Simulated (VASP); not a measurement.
# Lu3PbC (Pm-3m) in VASP: notebook, part 2 of 2

VASP 6.6.1. The steps go on from the part before.

## (4) Relaxation of volume and atoms at fixed shape, LDA

This run uses another cell than the first one, of 21.46 Å³/atom.

INCAR

```
PREC = Accurate ; ENCUT = 600
EDIFF = 1E-7 ; ISMEAR = 1
SIGMA = 0.1 ; LREAL = F
LASPH = T ; NELM = 80
ALGO = Normal ; ISIF = 8
LWAVE = F ; LCHARG = F
GGA = CA ; IBRION = 2
NSW = 80 ; EDIFFG = -0.02
```

KPOINTS

```
Automatic mesh
0
Gamma
  6 6 6
```

POSCAR

```
Lu3PbC
1.0
    4.7516953900      0.0000000000      0.0000000000
    0.0000000000      4.7516953900      0.0000000000
    0.0000000000      0.0000000000      4.7516953900
Lu Pb C
3 1 1
Direct
    0.5000000000      0.0000000000      0.0000000000
    0.0000000000      0.5000000000      0.0000000000
    0.0000000000      0.0000000000      0.5000000000
    0.5000000000      0.5000000000      0.5000000000
    0.0000000000      0.0000000000      0.0000000000
```

Potentials or basis: VASP PAW PBE potentials, release 64 (Lu, Pb_d, C).

Run with:

```
cat potpaw_PBE.64/Lu/POTCAR potpaw_PBE.64/Pb_d/POTCAR potpaw_PBE.64/C/POTCAR > POTCAR
mpirun -np 1 vasp_std > vasp.out
```

OUTCAR:

```text
PREC = Accurate
   ENCUT = 600
   EDIFF = 1E-7
   ISMEAR = 1
   LREAL = F
   LASPH = T
   NELM = 80
   ISIF = 8
   GGA = CA
   IBRION = 2
   NSW = 80
   EDIFFG = -0.02

 ion  position               nearest neighbor table
   1  0.500  0.000  0.000-   5 2.38   5 2.38   4 3.36   2 3.36   3 3.36   4 3.36   2 3.36   4 3.36
                             4 3.36   2 3.36   3 3.36   3 3.36   3 3.36   2 3.36
   2  0.000  0.500  0.000-   5 2.38   5 2.38   4 3.36   1 3.36   3 3.36   4 3.36   1 3.36   3 3.36
                             3 3.36   3 3.36   1 3.36   4 3.36   4 3.36   1 3.36
   3  0.000  0.000  0.500-   5 2.38   5 2.38   4 3.36   1 3.36   1 3.36   2 3.36   2 3.36   2 3.36
                             4 3.36   2 3.36   1 3.36   4 3.36   1 3.36   4 3.36
   4  0.500  0.500  0.500-   1 3.36   2 3.36   3 3.36   1 3.36   2 3.36   1 3.36   3 3.36   1 3.36
                             2 3.36   3 3.36   2 3.36   3 3.36
   5  0.000  0.000  0.000-   1 2.38   2 2.38   3 2.38   3 2.38   2 2.38   1 2.38

  LATTYP: Found a simple cubic cell.
 ALAT       =     4.7516953900

  Lattice vectors:

 A1 = (   4.7516953900,   0.0000000000,   0.0000000000)
 A2 = (   0.0000000000,   4.7516953900,   0.0000000000)
 A3 = (   0.0000000000,   0.0000000000,   4.7516953900)

Analysis of symmetry for initial positions (statically):
=====================================================================
 Subroutine PRICEL returns:
 Original cell was already a primitive cell.

 Routine SETGRP: Setting up the symmetry group for a
 simple cubic supercell.

 Subroutine GETGRP returns: Found 48 space group operations
 (whereof 48 operations were pure point group operations)
 out of a pool of 48 trial point group operations.

The static configuration has the point symmetry O_h .

Analysis of symmetry for dynamics (positions and initial velocities):
=====================================================================
 Subroutine PRICEL returns:
 Original cell was already a primitive cell.

 Routine SETGRP: Setting up the symmetry group for a
 simple cubic supercell.

 Subroutine GETGRP returns: Found 48 space group operations
 (whereof 48 operations were pure point group operations)
[... 115 lines left out ...]
   NUPDOWN=      -1.0000    fix difference up-down
   EMIN   =  10.00;   EMAX   =-10.00  energy-range for DOS
   EFERMI =   0.00;   METHOD = LEGACY
   ISMEAR =     1;   SIGMA  =   0.10  broadening in eV -4-tet -1-fermi 0-gaus
   EFERMI_NEDOS =   21; number of points for ismear=-14 and -15
   IALGO  =     38    algorithm
   IMIX   =      4    mixing-type and parameters
     AMIX     =   0.40;   BMIX     =  1.00
     AMIX_MAG =   1.60;   BMIX_MAG =  1.00
  volume/ion in A,a.u.               =      21.46       144.80
  Fermi-wavevector in a.u.,A,eV,Ry     =   1.560944  2.949756 33.151208  2.436545
  Thomas-Fermi vector in A             =   2.664081
   LORBIT       =      0    0 simple, 1 ext, 2 COOP (PROOUT), +10 PAW based schemes
   GGA     = CA    functional components
   LHFCALC =     F    Hartree Fock is set to
   AEXX    =    0.0000 exact exchange contribution
   IVDW    =     0    specifies the selected vdW correction
   LEPSILON=     F    determine dielectric tensor
   LRPA    =     F    only Hartree local field effects (RPA)
 conjugate gradient relaxation of ions
 non-spin polarized calculation
 Methfessel and Paxton  Order N= 1 SIGMA  =   0.10
  energy-cutoff  :      600.00
  volume of cell :      107.29
 maximum number of plane-waves:      3695
 NGX is ok and might be reduce to    40
   NGX = 19   NGY = 19   NGZ = 19

--------------------------------------- Ionic step        1  -------------------------------------------

 number of electron      92.9999968 magnetization

 Free energy of the ion-electron system (eV)
  ---------------------------------------------------
  ext. energy  EPLUGINS =         0.00000000
  ---------------------------------------------------
  free energy    TOTEN  =       -33.06636668 eV

  energy without entropy =      -33.06705616  energy(sigma->0) =      -33.06659650

------------------------ aborting loop because EDIFF is reached ----------------------------------------

  FORCE on cell =-STRESS in cart. coord.  units (eV):
  Direction    XX          YY          ZZ          XY          YZ          ZX
  --------------------------------------------------------------------------------------
  -------------------------------------------------------------------------------------
  Total       -3.0595271     -3.0595271     -3.0595271     -0.0000000     -0.0000000      0.0000000
  in kB      -45.6897842    -45.6897842    -45.6897842     -0.0000000     -0.0000000      0.0000000
  external PRESSURE =     -45.6897842 kB  Pullay stress =       0.0000000 kB
[... 65 lines left out ...]
--------------------------------------- Ionic step        3  -------------------------------------------

 number of electron      92.9999986 magnetization

 Free energy of the ion-electron system (eV)
  ---------------------------------------------------
  ext. energy  EPLUGINS =         0.00000000
  ---------------------------------------------------
  free energy    TOTEN  =       -33.14428261 eV

  energy without entropy =      -33.14470054  energy(sigma->0) =      -33.14442192

 E-fermi :   4.8981     XC(G=0): -11.9396

 val. band max:        4.7900565885   @ k =   0.3333   0.1667   0.0000
 cond. band min:       4.9120199562   @ k =   0.3333   0.1667   0.0000
 fundamental gap:      0.1219633677
 Fermi energy:         4.8981423471

 k-point     1 :       0.0000    0.0000    0.0000
  band No.  band energies     occupation
      1     -50.9440      2.00000
      2     -50.8850      2.00000
      3     -50.8850      2.00000
      4     -22.1391      2.00000
      5     -22.1391      2.00000
      6     -22.1391      2.00000
[... 1181 lines left out ...]
  FREE ENERGIE OF THE ION-ELECTRON SYSTEM (eV)
  ---------------------------------------------------
  free  energy   TOTEN  =       -33.1442826072 eV

  energy  without entropy=      -33.1447005382  energy(sigma->0) =      -33.14442192

 reached required accuracy - stopping structural energy minimisation
```

OSZICAR:

```text
N       E                     dE             d eps       ncg     rms          rms(c)
DAV:   1     0.105928628313E+04    0.10593E+04   -0.35168E+04  3178   0.592E+03
DAV:   2     0.154786871514E+03   -0.90450E+03   -0.85709E+03  2664   0.106E+03
DAV:   3    -0.104068296002E+02   -0.16519E+03   -0.15956E+03  2310   0.291E+02
[... 43 lines left out ...]
DAV:   9    -0.331441349523E+02   -0.45863E-04   -0.12243E-03  3111   0.169E-01    0.951E-02
DAV:  10    -0.331442763677E+02   -0.14142E-03   -0.31213E-04  3147   0.231E-01    0.107E-02
DAV:  11    -0.331442813604E+02   -0.49928E-05   -0.70948E-05  3494   0.369E-02    0.673E-03
DAV:  12    -0.331442825753E+02   -0.12148E-05   -0.73642E-06  2992   0.238E-02    0.231E-03
DAV:  13    -0.331442826072E+02   -0.31894E-07   -0.95007E-07  2456   0.494E-03
   3 F= -.33144283E+02 E0= -.33144422E+02  d E =-.779159E-01
```

It took 4.3 min on 1 thread of AMD EPYC 9R45 (Zen 5), shared host; peak memory 0.26 GiB.

What came out:

| Property | Result |
| --- | --- |
| Free energy | -33.1443 eV |
| Relaxed volume | 20.42 Å³/atom |
| Relaxed cell | a = 4.674 Å, b = 4.674 Å, c = 4.674 Å, α = 90.00°, β = 90.00°, γ = 90.00° |
| Space group after relaxing (to 0.1 Å) | Pm-3m (No. 221) |
| Energy gained by relaxing | 15.6 meV/atom |
| Ionic steps | 3 |
| Pressure after relaxing | 0.0 GPa |
| Band gap on the k mesh | zero (an odd number of electrons rules out a gap without spin polarisation) |

The path:
| step | energy change (eV) | largest force (eV/Å) | pressure (GPa) | volume (Å³) |
| --- | --- | --- | --- | --- |
| 1 | 0.0000 | 0.0000 | -4.57 | 107.29 |
| 2 | -0.0254 | 0.0000 | 4.35 | 98.06 |
| 3 | -0.0779 | 0.0000 | 0.01 | 102.08 |

Final structure:
```
Lu Pb C
1.0
     4.67352    0.00000    0.00000
     0.00000    4.67352    0.00000
     0.00000    0.00000    4.67352
Lu Pb C
3 1 1
Direct
  0.50000 0.00000 0.00000
  0.00000 0.50000 0.00000
  0.00000 0.00000 0.50000
  0.50000 0.50000 0.50000
  0.00000 0.00000 0.00000
```

Caveat: the PAW data sets were made with another functional, which shifts forces and pressure a little; spin-orbit coupling is left out, which moves the levels of the heavy elements.

## (5) The runs side by side

```csv
task,cell,cutoff (eV),gap on the mesh (eV),pressure (GPa)
single point,"a = 4.661 Å, 5 atoms",520,none,0.7
single point,"a = 4.692 Å, 5 atoms",520,none,-1.2
relaxation of volume and atoms at fixed shape,"relaxed from a = 4.752 Å, 5 atoms",600,none,0.0
```

Alike in all rows: level LDA; potentials or basis VASP PAW PBE potentials, release 64 (Lu, Pb_d, C); no spin polarisation; k mesh 6 × 6 × 6; smearing methfessel-paxton 0.1 eV.

Caveats: the PAW data sets were made with another functional, which shifts forces and pressure a little; spin-orbit coupling is left out, which moves the levels of the heavy elements.

Absolute energies hang on the potentials; compare differences alone.
